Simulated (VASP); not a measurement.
# CaPd3O4 (Pm-3n) in VASP: single point with r2SCAN

Aim: the single point of CaPd3O4 with r2SCAN.

Program: VASP 6.6.1. These are calculated values, not measurements. Logs are shortened: lines on timing, memory, paths and dates and some standing lists are left out, and cuts for length are marked.

**What was measured.**

“Electron-phonon coupling in APd3O4: A = Ca, Sr, and Sr0.85Li0.15”, 2020, arxiv:2010.08813 quotes, for a ceramic of CaPd3O4: band gap 0.25 eV (from transport).

How close the calculation comes is told below.

## Step 1: The cell of the first run

The structure is cubic, space group Pm-3n (No. 223). The conventional cell has a = 5.760 Å, b = 5.760 Å, c = 5.760 Å, α = 90.00°, β = 90.00°, γ = 90.00°. Within 3.3 Å of Ca (site symmetry m-3) lie 8 O at 2.49 Å and 12 Pd at 3.22 Å. Pd (site symmetry -4m2) has 4 O at 2.04 Å within 2.7 Å. O (site symmetry 32) has 3 Pd at 2.04 Å and 2 Ca at 2.49 Å within 2.7 Å.

## Step 2: Single point, r2SCAN

Input file POSCAR:

```
CaPd3O4
1.0
    5.7602884200      0.0000000000      0.0000000000
    0.0000000000      5.7602884200      0.0000000000
    0.0000000000      0.0000000000      5.7602884200
Ca Pd O
2 6 8
Direct
    0.0000000000      0.0000000000      0.0000000000
    0.5000000000      0.5000000000      0.5000000000
    0.2500000000      0.0000000000      0.5000000000
    0.5000000000      0.7500000000      0.0000000000
    0.7500000000      0.0000000000      0.5000000000
    0.5000000000      0.2500000000      0.0000000000
    0.0000000000      0.5000000000      0.7500000000
    0.0000000000      0.5000000000      0.2500000000
    0.2500000000      0.2500000000      0.2500000000
    0.2500000000      0.7500000000      0.7500000000
    0.7500000000      0.7500000000      0.2500000000
    0.7500000000      0.2500000000      0.7500000000
    0.7500000000      0.7500000000      0.7500000000
    0.7500000000      0.2500000000      0.2500000000
    0.2500000000      0.2500000000      0.7500000000
    0.2500000000      0.7500000000      0.2500000000
```

Input file INCAR.step1:

```
SYSTEM = CaPd3O4
  PREC = Accurate
  ENCUT = 520
  ISMEAR = -5
  SIGMA = 0.1
  LREAL = Auto
  LASPH = .TRUE.
  NELM = 80
  NBANDS = 78
  GGA = PE
  ALGO = Normal
  EDIFF = 1E-4
  LWAVE = .TRUE.
  LCHARG = .FALSE.
```

Input file INCAR.step2:

```
SYSTEM = CaPd3O4
  PREC = Accurate
  ENCUT = 520
  EDIFF = 1E-6
  ISMEAR = -5
  SIGMA = 0.1
  LREAL = Auto
  LASPH = .TRUE.
  NELM = 80
  ALGO = Normal
  ISIF = 2
  LWAVE = .FALSE.
  LCHARG = .TRUE.
  METAGGA = R2SCAN
  LMIXTAU = .TRUE.
  LELF = .TRUE.
  LVHAR = .TRUE.
  NBANDS = 78
  ISTART = 1
```

Input file KPOINTS:

```
regular mesh
0
G
  5 5 5
  0 0 0
```

Potentials or basis: VASP PAW PBE potentials, release 64 (Ca_sv, Pd, O).

The run is started by

```bash
cat potpaw_PBE.64/Ca_sv/POTCAR potpaw_PBE.64/Pd/POTCAR potpaw_PBE.64/O/POTCAR > POTCAR
cp INCAR.step1 INCAR
mpirun -np 1 vasp_std > vasp.out
cp INCAR.step2 INCAR
mpirun -np 1 vasp_std > vasp.out
```

OUTCAR:

```text
SYSTEM = CaPd3O4
   PREC = Accurate
   ENCUT = 520
   EDIFF = 1E-6
   ISMEAR = -5
   LREAL = Auto
   LASPH = .TRUE.
   NELM = 80
   ISIF = 2
   METAGGA = R2SCAN
   ISTART = 1

 ion  position               nearest neighbor table
   1  0.000  0.000  0.000-   9 2.49  10 2.49  11 2.49  12 2.49  13 2.49  14 2.49  15 2.49  16 2.49
                             5 3.22   6 3.22   7 3.22   8 3.22   3 3.22   4 3.22   3 3.22   5 3.22
   2  0.500  0.500  0.500-   9 2.49  10 2.49  11 2.49  12 2.49  13 2.49  14 2.49  15 2.49  16 2.49
                             5 3.22   6 3.22   7 3.22   8 3.22   3 3.22   4 3.22   4 3.22   6 3.22
   3  0.250  0.000  0.500-   9 2.04  10 2.04  15 2.04  16 2.04   5 2.88   5 2.88   1 3.22   1 3.22
                             2 3.22   2 3.22
   4  0.500  0.750  0.000-  10 2.04  11 2.04  13 2.04  16 2.04   6 2.88   6 2.88   1 3.22   2 3.22
                             2 3.22   1 3.22
   5  0.750  0.000  0.500-  11 2.04  12 2.04  13 2.04  14 2.04   3 2.88   3 2.88   1 3.22   1 3.22
                             2 3.22   2 3.22
   6  0.500  0.250  0.000-   9 2.04  12 2.04  14 2.04  15 2.04   4 2.88   4 2.88   1 3.22   2 3.22
                             2 3.22   1 3.22
   7  0.000  0.500  0.750-  10 2.04  12 2.04  13 2.04  15 2.04   8 2.88   8 2.88   1 3.22   2 3.22
                             1 3.22   2 3.22
   8  0.000  0.500  0.250-   9 2.04  11 2.04  14 2.04  16 2.04   7 2.88   7 2.88   1 3.22   2 3.22
                             1 3.22   2 3.22
   9  0.250  0.250  0.250-   3 2.04   6 2.04   8 2.04   2 2.49   1 2.49
  10  0.250  0.750  0.750-   3 2.04   4 2.04   7 2.04   2 2.49   1 2.49
  11  0.750  0.750  0.250-   4 2.04   5 2.04   8 2.04   2 2.49   1 2.49
  12  0.750  0.250  0.750-   5 2.04   6 2.04   7 2.04   2 2.49   1 2.49
  13  0.750  0.750  0.750-   4 2.04   5 2.04   7 2.04   2 2.49   1 2.49
  14  0.750  0.250  0.250-   5 2.04   6 2.04   8 2.04   2 2.49   1 2.49
  15  0.250  0.250  0.750-   3 2.04   6 2.04   7 2.04   2 2.49   1 2.49
  16  0.250  0.750  0.250-   3 2.04   4 2.04   8 2.04   2 2.49   1 2.49

  LATTYP: Found a simple cubic cell.
 ALAT       =     5.7602884200

  Lattice vectors:

 A1 = (   5.7602884200,   0.0000000000,   0.0000000000)
 A2 = (   0.0000000000,   5.7602884200,   0.0000000000)
 A3 = (   0.0000000000,   0.0000000000,   5.7602884200)

Analysis of symmetry for initial positions (statically):
=====================================================================
 Subroutine PRICEL returns:
 Original cell was already a primitive cell.

 Routine SETGRP: Setting up the symmetry group for a
 simple cubic supercell.

 Subroutine GETGRP returns: Found 48 space group operations
 (whereof 24 operations were pure point group operations)
 out of a pool of 48 trial point group operations.

The static configuration has the point symmetry T_h .
 The point group associated with its full space group is O_h .

Analysis of symmetry for dynamics (positions and initial velocities):
=====================================================================
 Subroutine PRICEL returns:
 Original cell was already a primitive cell.

 Routine SETGRP: Setting up the symmetry group for a
 simple cubic supercell.

 Subroutine GETGRP returns: Found 48 space group operations
 (whereof 24 operations were pure point group operations)
 out of a pool of 48 trial point group operations.

The dynamic configuration has the point symmetry T_h .
 The point group associated with its full space group is O_h .

 Subroutine INISYM returns: Found 48 space group operations
 (whereof 24 operations are pure point group operations),
 and found     1 'primitive' translations

----------------------------------------------------------------------------------------

                                     Primitive cell

  volume of cell :     191.1317

  direct lattice vectors                    reciprocal lattice vectors
     5.760288420  0.000000000  0.000000000     0.173602418  0.000000000  0.000000000
     0.000000000  5.760288420  0.000000000     0.000000000  0.173602418  0.000000000
     0.000000000  0.000000000  5.760288420     0.000000000  0.000000000  0.173602418

  length of vectors
     5.760288420  5.760288420  5.760288420     0.173602418  0.173602418  0.173602418

  position of ions in fractional coordinates (direct lattice)
     0.000000000  0.000000000  0.000000000
     0.500000000  0.500000000  0.500000000
[... 40 lines left out ...]
 generate k-points for:    5    5    5

 Generating k-lattice:

  Cartesian coordinates                     Fractional coordinates (reciprocal lattice)
     0.034720484  0.000000000  0.000000000     0.200000000  0.000000000  0.000000000
     0.000000000  0.034720484  0.000000000     0.000000000  0.200000000  0.000000000
     0.000000000  0.000000000  0.034720484     0.000000000  0.000000000  0.200000000

  Length of vectors
     0.034720484  0.034720484  0.034720484

  Shift w.r.t. Gamma in fractional coordinates (k-lattice)
     0.000000000  0.000000000  0.000000000

 TETIRR: Found     57 inequivalent tetrahedra from      750

 Subroutine IBZKPT returns following result:
 ===========================================

 Found     10 irreducible k-points:

 Following reciprocal coordinates:
            Coordinates               Weight
  0.000000  0.000000  0.000000      1.000000
  0.200000  0.000000  0.000000      6.000000
  0.400000  0.000000  0.000000      6.000000
  0.200000  0.200000  0.000000     12.000000
  0.400000  0.200000  0.000000     24.000000
  0.400000  0.400000  0.000000     12.000000
  0.200000  0.200000  0.200000      8.000000
  0.400000  0.200000  0.200000     24.000000
  0.400000  0.400000  0.200000     24.000000
  0.400000  0.400000  0.400000      8.000000
   k-points           NKPTS =     10   k-points in BZ     NKDIM =     10   number of bands    NBANDS=     78
   number of dos      NEDOS =    301   number of ions     NIONS =     16
   total plane-waves  NPLWV = 110592
   dimension x,y,z NGX =    48 NGY =   48 NGZ =   48
   dimension x,y,z NGXF=    96 NGYF=   96 NGZF=   96
   ions per type =               2   6   8
   NGX,Y,Z   is equivalent  to a cutoff of  13.85, 13.85, 13.85 a.u.
   NGXF,Y,Z  is equivalent  to a cutoff of  27.71, 27.71, 27.71 a.u.
 SYSTEM =  CaPd3O4
   PREC   = accura    normal or accurate (medium, high low for compatibility)
   ISTART =      1    job   : 0-new  1-cont  2-samecut
   ICHARG =      0    charge: 1-file 2-atom 10-const
   ISPIN  =      1    spin polarized calculation?
   LNONCOLLINEAR =      F non collinear calculations
   LSORBIT =      F    spin-orbit coupling
   LASPH  =      T    aspherical Exc in radial PAW
   ENCUT  =  520.0 eV  38.22 Ry    6.18 a.u.  10.71 10.71 10.71*2*pi/ulx,y,z
   NELM   =     80;   NELMIN=  2; NELMDL=  0     # of ELM steps
   EDIFF  = 0.1E-05   stopping-criterion for ELM
   LREAL  =      T    real-space projection
   EDIFFG = 0.1E-04   stopping-criterion for IOM
   NSW    =      0    number of steps for IOM
   IBRION =     -1    ionic relax: 0-MD 1-quasi-New 2-CG
   NFREE  =      0    steps in history (QN), initial steepest desc. (CG)
   ISIF   =      2    stress and relaxation
   ISYM   =      2    0-nonsym 1-usesym 2-fastsym
   POTIM  = 0.5000    time-step for ionic-motion
   TEBEG  =    0.0;   TEEND  =   0.0 temperature during run
   PSTRESS=    0.0 pullay stress
   NELECT =     128.0000    total number of electrons
   NUPDOWN=      -1.0000    fix difference up-down
   EMIN   =  10.00;   EMAX   =-10.00  energy-range for DOS
   EFERMI =   0.00;   METHOD = LEGACY
   ISMEAR =    -5;   SIGMA  =   0.10  broadening in eV -4-tet -1-fermi 0-gaus
   EFERMI_NEDOS =   21; number of points for ismear=-14 and -15
   IALGO  =     38    algorithm
   IMIX   =      4    mixing-type and parameters
     AMIX     =   0.40;   BMIX     =  1.00
     AMIX_MAG =   1.60;   BMIX_MAG =  1.00
  volume/ion in A,a.u.               =      11.95        80.61
  Fermi-wavevector in a.u.,A,eV,Ry     =   1.432300  2.706654 27.912116  2.051483
  Thomas-Fermi vector in A             =   2.551942
   LORBIT       =      0    0 simple, 1 ext, 2 COOP (PROOUT), +10 PAW based schemes
   METAGGA = R2SCAN    functional components
   LHFCALC =     F    Hartree Fock is set to
   AEXX    =    0.0000 exact exchange contribution
   IVDW    =     0    specifies the selected vdW correction
   LEPSILON=     F    determine dielectric tensor
   LRPA    =     F    only Hartree local field effects (RPA)
 non-spin polarized calculation
 Fermi weights with tetrahedron method with Bloechl corrections
  energy-cutoff  :      520.00
  volume of cell :      191.13
 maximum number of plane-waves:      5177
 NGX is ok and might be reduce to    48
   NGX = 21   NGY = 21   NGZ = 21

 number of electron     127.9999983 magnetization

 Free energy of the ion-electron system (eV)
  ---------------------------------------------------
  ext. energy  EPLUGINS =         0.00000000
  ---------------------------------------------------
  free energy    TOTEN  =      -221.47334799 eV

  energy without entropy =     -221.47334799  energy(sigma->0) =     -221.47334799

 E-fermi :   6.9012     XC(G=0): -12.6692

 val. band max:        6.9436355169   @ k =   0.0000   0.0000   0.0000
 cond. band min:       6.8944506140   @ k =   0.2000   0.0000   0.0000
 fundamental gap:     -0.0491849029
 Fermi energy:         6.9011627981

 k-point     1 :       0.0000    0.0000    0.0000
  band No.  band energies     occupation
      1     -34.5008      2.00000
      2     -34.4981      2.00000
      3     -15.0927      2.00000
      4     -15.0927      2.00000
      5     -15.0927      2.00000
      6     -14.7296      2.00000
[... 779 lines left out ...]
     75      12.7001      0.00000
     76      12.8792      0.00000
 [bands above 76 left out]

------------------------ aborting loop because EDIFF is reached ----------------------------------------

  FORCE on cell =-STRESS in cart. coord.  units (eV):
  Direction    XX          YY          ZZ          XY          YZ          ZX
  --------------------------------------------------------------------------------------
  -------------------------------------------------------------------------------------
  Total        1.0807873      1.0807873      1.0807873     -0.0000000     -0.0000000      0.0000000
  in kB        9.0597898      9.0597898      9.0597898     -0.0000000     -0.0000000      0.0000000
  external PRESSURE =       9.0597898 kB  Pullay stress =       0.0000000 kB

 VOLUME and BASIS-vectors are now :
 -----------------------------------------------------------------------------
  energy-cutoff  :      520.00
  volume of cell :      191.13
      direct lattice vectors                 reciprocal lattice vectors
     5.760288420  0.000000000  0.000000000     0.173602418  0.000000000  0.000000000
     0.000000000  5.760288420  0.000000000     0.000000000  0.173602418  0.000000000
     0.000000000  0.000000000  5.760288420     0.000000000  0.000000000  0.173602418

 POSITION                                       TOTAL-FORCE (eV/Angst)
 -----------------------------------------------------------------------------------
      0.00000      0.00000      0.00000        -0.000000      0.000000     -0.000000
      2.88014      2.88014      2.88014        -0.000000      0.000000     -0.000000
      1.44007      0.00000      2.88014        -0.000000      0.000000      0.000000
      2.88014      4.32022      0.00000        -0.000000     -0.000000      0.000000
      4.32022      0.00000      2.88014         0.000000     -0.000000     -0.000000
      2.88014      1.44007      0.00000        -0.000000      0.000000      0.000000
[... 8 lines left out ...]
      1.44007      1.44007      4.32022         0.000000      0.000000      0.000000
      1.44007      4.32022      1.44007         0.000000     -0.000000      0.000000
 -----------------------------------------------------------------------------------
    total drift:                                0.000000     -0.000000      0.000000

  FREE ENERGIE OF THE ION-ELECTRON SYSTEM (eV)
  ---------------------------------------------------
  free  energy   TOTEN  =      -221.4733479912 eV

  energy  without entropy=     -221.4733479912  energy(sigma->0) =     -221.47334799
```

Run time: 6.8 min. Hardware: 1 thread of Intel Xeon 6975P-C (Granite Rapids), shared host; peak memory 0.4 GiB.

Results:

| Item | Value |
| --- | --- |
| Free energy | -221.4733 eV |
| Pressure | 0.9 GPa |
| Band gap on the k mesh | zero (bands 64 and 65 overlap by 0.05 eV) |

Levels at points of the mesh, in eV from the Fermi level:
```
           k point  band 60  band 61  band 62  band 63  band 64  band 65  band 66  band 67  band 68  band 69
(0.00, 0.00, 0.00)    -1.23    -0.96    -0.88     0.04     0.04     0.04     1.90     1.90     1.90     2.52
```

Caveat: the PAW data sets were made with another functional, which shifts forces and pressure a little; tetrahedron occupations give inexact forces and stress in metals.

## Step 3: Against experiment

Step 2. A measured gap of CaPd3O4 is 0.25 eV (from transport; ceramic; quoted in “Electron-phonon coupling in APd3O4: A = Ca, Sr, and Sr0.85Li0.15”, 2020, arxiv:2010.08813); the calculated 0.00 eV misses it by -0.25 eV. Spin-orbit coupling on Pd is left out. The value is that of r2SCAN on a finite k mesh, which can miss the band edges, without temperature or zero-point motion.
